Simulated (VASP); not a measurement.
Wanted: the native input for a VASP 6.6.1 run.

- Task: relaxation of cell and atoms
- Functional: PBE
- Potentials or basis: VASP PAW PBE potentials, release 64 (Zr_sv, Cl)
- Cutoff: 500 eV
- k mesh: 7 × 7 × 3
- Occupations: gaussian, width 0.2 eV
- Spin: no spin polarisation
- Dipole correction: no
- Further INCAR settings: ALGO = Normal; EDIFF = 1e-07; IBRION = 2; EDIFFG = -0.08; NSW = 36; ISIF = 3

The structure of Zr2Cl lies in POSCAR:

```
Zr2Cl
1.0
    3.2943397400      0.0000000000      0.0000000000
   -1.6471698700      2.8529819000      0.0000000000
    0.0000000000      0.0000000000      6.1051391200
Zr Cl
2 1
Direct
    0.6666666700      0.3333333300      0.7587290400
    0.3333333300      0.6666666700      0.2412709600
    0.0000000000      0.0000000000      0.0000000000
```

The cell was generated, and may not be a known phase.

One way to write it, as run:

INCAR

```
SYSTEM = Zr2Cl
PREC = Accurate ; ENCUT = 500
EDIFF = 1E-7 ; ISMEAR = 0
SIGMA = 0.2 ; LREAL = .False.
LASPH = .True. ; NELM = 120
ALGO = Normal ; ISIF = 3
LWAVE = .False. ; LCHARG = .False.
GGA = PE ; IBRION = 2
NSW = 36 ; EDIFFG = -0.08
GGA_COMPAT = .False. ; NELMIN = 4
```

KPOINTS

```
Automatic mesh
0
Gamma
  7 7 3
  0 0 0
```

Potentials or basis: VASP PAW PBE potentials, release 64 (Zr_sv, Cl).

The run is started by

```bash
$ cat potpaw_PBE.64/Zr_sv/POTCAR potpaw_PBE.64/Cl/POTCAR > POTCAR
$ mpirun -np 1 vasp_std > vasp.out
```

Results of the run:

The relaxed volume is 21.69 Å³/atom, the relaxed cell is a = 3.330 Å, b = 3.330 Å, c = 6.774 Å, α = 90.00°, β = 90.00°, γ = 120.00° and the space group after relaxing (to 0.1 Å) is P-3m1 (No. 164). The energy gained by relaxing is 594.7 meV/atom. The ionic steps are 23. The pressure after relaxing is -0.2 GPa. The largest force after relaxing is 0.060 eV/Å. The band gap on the k mesh is zero (an odd number of electrons rules out a gap without spin polarisation).

Caveat: the highest band is partly filled, so the run has too few bands; the relaxation stopped at a loose force limit of 0.08 eV/Å, so its end isn't a converged minimum.

It took 3.7 min on 1 thread of Intel Xeon 8481C, with other jobs on the host, peak memory 0.19 GiB.
